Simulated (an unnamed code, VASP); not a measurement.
# ZnSe (Stilleite): VASP beside the unnamed code

One calculation is typed for both programs; each brings its own data sets. How far apart do they land? The cell is taken from a series of runs on this material, whose earlier steps may have relaxed, scaled, displaced or heated it; both programs get it as it stands.

Method: plane waves, with VASP 6.6.1 beside it; PBE, in the unnamed code.

### Step 1. The structure

The structure is trigonal, space group R3m (No. 160). Conventional cell: a = 3.891 Å, b = 3.891 Å, c = 10.182 Å, α = 90.00°, β = 90.00°, γ = 120.00°. Nearest to Zn lie 4 Se at 2.43 to 2.47 Å. Nearest to Se lie 4 Zn at 2.43 to 2.47 Å. Farther neighbours and most contacts between anions are not listed.

### Step 2. The unnamed code: zone-centre phonons, PBE

The unnamed code runs on its PAW soft_1 files.

Second derivatives magnify differences that forces hide, and they need a tight electronic threshold.

Contents of input.yaml:

```yaml
crystal:
  lattice:
    - [0.1250394216, 2.876701359, 2.876701359]
    - [2.876701359, 0.1250394216, 2.876701359]
    - [2.876701359, 2.876701359, 0.1250394216]
  atoms:
    - { symbol: Zn, position: [-0.0038681443, -0.0038681443, -0.0038681443] }
    - { symbol: Se, position: [0.7538681443, 0.7538681443, 0.7538681443] }
kpoints:
  mp_grid: { grid: [12, 12, 12] }
hamiltonian:
  xc: pbe
  pseudopotentials: { kind: paw, paw: { folder: soft_1 } }
scf:
  occupations: { method: fixed }
output:
  eigenvalues: true
phonons:
  method: dfpt
  dielectric: true
  rigid_motions: translations
```

Run with:

```bash
> dft run input.yaml --threads 4 --pin off --max-ram 10240MiB --backend cpu --events-out ev --progress --plain --runs-dir out
```

Numbers of over 12 decimals in the logs are rounded to 6 here.

The program printed:

```text
Engine: dft, x86_64-unknown-linux-gnu
Pseudopotentials: kind: paw
Pseudopotential: Zn, paw, valence charge 12, recommended cutoff 420 eV (normal), soft_1/Zn.paw
Pseudopotential: Se, paw, valence charge 16, recommended cutoff 420 eV (normal), soft_1/Se.paw
Functional definition: PBE
  parameter kappa = 0.804
  parameter beta = 0.066725
  exchange = pbe_x(kappa = kappa, mu = beta*pi^2/3)
  correlation = pbe_c(beta = beta)
Crystal: 2 atoms, lattice volume = 44.509 Å³
Basis set: ecut = 420 eV, 887 PW (Γ), exchange–correlation on 60×60×60 points (8 copies of the dense FFT grid, shifted against one another)
Bands: 18, of which v1, the nominal top of the filled ones, is band 14 counted from 1 (13 counted from 0)
Symmetry: 6 space group operations
k-points: 476 of 1728 (irreducible under 2 space group operations, time reversal used)
Non-local potential: Zn, projectors of the file, l = 0: 2, l = 1: 2, l = 2: 3, l = 3: 1
Non-local potential: Se, projectors of the file, l = 0: 2, l = 1: 2, l = 2: 3, l = 3: 1
PAW form: soft (Blöchl's): semilocal exchange-correlation on the pseudo side does not see the compensation charge
PAW one-centre angular grid: Zn, 590 points (default); XC on 64 Gauss nodes
PAW one-centre angular grid: Se, 590 points (default); XC on 64 Gauss nodes
Initial density: superposition of atomic densities (chi_scale 0.1, normalization cell, long waves kept (reshape's long-wave potential 0.00 eV rms))
Initial wavefunctions: pseudopotential atomic-orbital guess
Functional: x = pbe(κ = 0.804, μ = 0.219515), c = pbe(β = 0.066725)
SCF iter   1: F=—  HF=-8789.820514 eV  |F-HF|=—  |Δ(HF+E_count)|=         —  Δρ=6.19e-2  dr2=1.05e0  ethr=3.10e-3  ⟨swp⟩=4.3  Hψ=41203  notcnv=0  defer=771
preconditioner: auto → none  [insulator: Δε(μ)=1.034 eV  Ē_g=12.875 eV  n_scr=14 (ndim 8)  ℏωp=23.6 eV  f_vac=0.048  ε∞_Penn≈4.4]
SCF iter   2: F=—  HF=-8789.578788 eV  |F-HF|=—  |Δ(HF+E_count)|=   2.42e-1  Δρ=2.60e-2  dr2=1.98e-1  ethr=3.10e-3  ⟨swp⟩=3.0  Hψ=18889  notcnv=0  defer=923
SCF iter   3: F=—  HF=-8789.493580 eV  |F-HF|=—  |Δ(HF+E_count)|=   8.52e-2  Δρ=1.25e-2  dr2=3.64e-2  ethr=7.07e-4  ⟨swp⟩=2.0  Hψ=17120  notcnv=0  defer=923
SCF iter   4: F=—  HF=-8789.487901 eV  |F-HF|=—  |Δ(HF+E_count)|=   5.68e-3  Δρ=2.78e-3  dr2=1.98e-3  ethr=1.30e-4  ⟨swp⟩=2.0  Hψ=17178  notcnv=0  defer=931
SCF iter   5: F=—  HF=-8789.488247 eV  |F-HF|=—  |Δ(HF+E_count)|=   3.46e-4  Δρ=9.91e-4  dr2=2.94e-4  ethr=7.06e-6  ⟨swp⟩=2.1  Hψ=13868  notcnv=0  defer=949
SCF iter   6: F=—  HF=-8789.488320 eV  |F-HF|=—  |Δ(HF+E_count)|=   7.30e-5  Δρ=7.87e-5  dr2=2.16e-6  ethr=1.05e-6  ⟨swp⟩=2.0  Hψ=16187  notcnv=0  defer=949
SCF iter   7: F=—  HF=-8789.488318 eV  |F-HF|=—  |Δ(HF+E_count)|=   1.52e-6  Δρ=2.86e-5  dr2=3.72e-7  ethr=7.73e-9  ⟨swp⟩=2.0  Hψ=15232  notcnv=0  defer=67
SCF iter   8: F=—  HF=-8789.488318 eV  |F-HF|=—  |Δ(HF+E_count)|=   8.18e-8  Δρ=1.04e-5  dr2=2.69e-8  ethr=1.33e-9  ⟨swp⟩=3.0  Hψ=15197  notcnv=0  defer=89
SCF iter   9: F=—  HF=-8789.488318 eV  |F-HF|=—  |Δ(HF+E_count)|=   2.28e-9  Δρ=3.02e-6  dr2=2.38e-9  ethr=9.60e-11  ⟨swp⟩=2.0  Hψ=12046  notcnv=0  defer=83
SCF iter  10: F=-8789.488318 eV  HF=-8789.488318 eV  |F-HF|=1.27e-11  |Δ(HF+E_count)|=  2.18e-11  Δρ=2.47e-7  dr2=1.90e-11  ethr=1.00e-12  ⟨swp⟩=7.0  Hψ=60356  notcnv=0
SCF 1 converged in 10 iterations: F = -8789.488318 eV  dr2 = 1.90e-11
  greatest PAW one-centre occupation: 1.000 electrons in one spin orbital (limit 2), on the Se atom at site 1 (counted from 0), in its partial waves of l = 2
NSCF: frozen V_eff on 5 k-points
DFPT response loops at Γ: preconditioner auto → none (the input reference at scf.mixing.eps_inf says where Resta's filter doesn't serve); β = 0.50; Broyden in place of MSR1
── the response to a field inside a basis, on 14×14×14 k-points: an SCF that follows is theirs, and a resumed run solves both again ──
Bands: 15, of which v1, the nominal top of the filled ones, is band 14 counted from 1 (13 counted from 0)
k-points: 280
Initial density: handed on by an earlier stage of this run
Initial wavefunctions: pseudopotential atomic-orbital guess (no wavefunctions were taken with the density)
Eigensolver: Dense (280 Hₖ)
SCF iter   1: F=—  HF=-8789.486992 eV  |F-HF|=—  |Δ(HF+E_count)|=         —  Δρ=2.65e-4  dr2=1.11e-5  ethr=1.00e-1
preconditioner: auto → none  [insulator: Δε(μ)=1.227 eV  Ē_g=9.544 eV  n_scr=14 (ndim 8)  ℏωp=23.6 eV  f_vac=0.105  ε∞_Penn≈7.1]
SCF iter   2: F=—  HF=-8789.486991 eV  |F-HF|=—  |Δ(HF+E_count)|=   1.91e-6  Δρ=3.07e-4  dr2=1.80e-5  ethr=3.98e-8
SCF iter   3: F=—  HF=-8789.487000 eV  |F-HF|=—  |Δ(HF+E_count)|=   9.81e-6  Δρ=2.80e-4  dr2=2.03e-5  ethr=3.98e-8
SCF iter   4: F=-8789.486990 eV  HF=-8789.486990 eV  |F-HF|=1.99e-8  |Δ(HF+E_count)|=   9.97e-6  Δρ=1.49e-5  dr2=4.88e-8  ethr=3.98e-8
SCF 1 converged in 4 iterations: F = -8789.486990 eV  dr2 = 4.88e-8
DFPT response loops at Γ: mixed as the last ones told, above
WARN: field response: ε∞ stands inside a basis, on 14×14×14 points; the force constants stand on the 12×12×12 k-mesh, whose period is 12.26 times the interband length at k = (0.0000, 0.0000, 0.0000), direct gap 1.141 eV, under 14: take them and everything formed from them as unconverged, and compare with a denser kpoints.mp_grid
SCF converged after 10 iterations
Free energy (F): -8789.488318 eV
Harris-Foulkes:  -8789.488318 eV  (|F-HF|=1.27e-11)
Internal energy: -8789.488318 eV  (E = F + TS)
E sigma→0 (E₀):  -8789.488318 eV
Fermi energy:    6.996289 eV
--- Per-component energies (eV) ---
  E_band       = -381.269404
  E_kinetic    = 258.943827
  E_local      = -4803.460449  (includes V_loc(G=0)·N_el)
  E_nonlocal   = 465.847832
  E_hartree    = 2223.835897
  E_xc         = -163.839743
  E_vxc        = -141.810427  (∫ρ·V_xc dr)
  E_paw        = -4028.030280  (= ΣΔE_a)
  E_vpaw       = -608.461355  (= ΣTr[D̂ρ^β])
  E_aug_tail   = -0.000633  (compensation charges beyond the density's cutoff)
  E_ewald      = -2742.784768
  E_smearing   = -0.000000  (= −TS)
  E_closure    = -0.000000  (closes the sum)
  Σ components = -8789.488318   (vs F -8789.488318, Δ=0.00e0)
--- Band table (eV; the first three rows and the last of 476) ---
  k-point 0: bands = [... 10 lower, 0.6128, 6.5324, 6.9963, 6.9963, 8.1369, 12.2533, 12.9402, 12.9402]
  k-point 1: bands = [... 10 lower, 0.6125, 6.1382, 6.5652, 6.9172, 8.7188, 12.4324, 12.8114, 13.0549]
  k-point 2: bands = [... 10 lower, 0.6132, 5.0014, 6.3385, 6.7163, 9.3190, 12.6724, 13.0102, 13.2948]
  k-point 475: bands = [... 10 lower, 0.7219, 1.3328, 6.2040, 6.2040, 9.9581, 13.6080, 13.6080, 15.4004]
--- Phonons (Γ-DFPT): 2 representative perturbations + reference, on 476 of 1728 k-points (Σ response iterations 6) ---
  k mesh reduced under 2 symmetry operations, with k and −k counted as one. Each operation leaves every solved perturbation unchanged. A smaller set is not considered because the run solves the response to a homogeneous field
  ASR residual: 1.635e-4 → 0.000e0 eV/Å²; symmetrization residual: 3.431e-6 eV/Å²
  ASR residual per site (eV/Å²): 1.63e-4 1.03e-4
  Γ frequencies (cm⁻¹): 0.00 0.00 0.00 208.49 214.85 214.85
  ε∞ (high-frequency dielectric tensor):
        7.307904     0.131918     0.131918
        0.131918     7.307904     0.131918
        0.131918     0.131918     7.307904
  ε⁰ (static dielectric tensor: ions relaxed, cell fixed):
       10.123915     0.396967     0.396967
        0.396967    10.123915     0.396967
        0.396967     0.396967    10.123915
  ε⁰ − ε∞ (ionic part):
        2.816011     0.265049     0.265049
        0.265049     2.816011     0.265049
        0.265049     0.265049     2.816011
  softest optical mode at Γ: 208.49 cm⁻¹; the repairs (sum rule, projections) moved no ω² at Γ by more than (0.92 cm⁻¹)²
  Born effective charges Z* (e; rows j = field, columns β = displacement):
    site 0:
         2.02435    0.07247    0.07247
         0.07247    2.02435    0.07247
         0.07247    0.07247    2.02435
    site 1:
        -2.02435   -0.07247   -0.07247
        -0.07247   -2.02435   -0.07247
        -0.07247   -0.07247   -2.02435
  Z* charge neutrality: 2.784e-4 e pre-enforcement
  solved inside a basis spanned on kpoints, on 14×14×14 k-points transformed towards the longest dipole: ε∞ is read to err by 2.1e-2, Z* by 1.7e-2 e (field_mesh: kpoints solves on kpoints); Z* is corrected for what the basis lacks
  optical modes at Γ without the LO–TO term, one row a degenerate level:
      ω (cm⁻¹)  modes    IR ((D/Å)²/amu)
        208.49      1             3.0353
        214.85      2             4.9148
  optical modes at Γ + LO–TO along q̂ = [1.0000, 0.0000, 0.0000]:
      ω (cm⁻¹)  modes    IR ((D/Å)²/amu)
        210.72      1             2.8543
        214.85      1             2.4574
        250.21      1             2.6384
  optical modes at Γ + LO–TO along q̂ = [0.0000, 1.0000, 0.0000]:
      ω (cm⁻¹)  modes    IR ((D/Å)²/amu)
        210.72      1             2.8543
        214.85      1             2.4574
        250.21      1             2.6384
  optical modes at Γ + LO–TO along q̂ = [0.0000, 0.0000, 1.0000]:
      ω (cm⁻¹)  modes    IR ((D/Å)²/amu)
        210.72      1             2.8543
        214.85      1             2.4574
        250.21      1             2.6384
```

Run time: 2.3 min. Hardware: 4 threads of AMD EPYC (Zen 3), shared host; peak memory 1.7 GiB.

The column dr2 measures how far the density is from self-consistency, as an energy; F and HF (Harris–Foulkes) agree once it is small.

(Continued in part 2 of 2.)

[Lines on the potential files, build, host, timing and source positions are cut from VASP's logs without a mark.]

[Logs are printed without paths, hosts, clocks, repeated set-up lines and the standing remarks that a program may print on its own settings, such as how far it seeks lower states.]

[Hosts, paths, dates, database ids (printed as entryN), source tags and the programs' standing remarks are cut or masked in the printed files.]

[VASP runs that did not converge can be left out without a line of their own.]
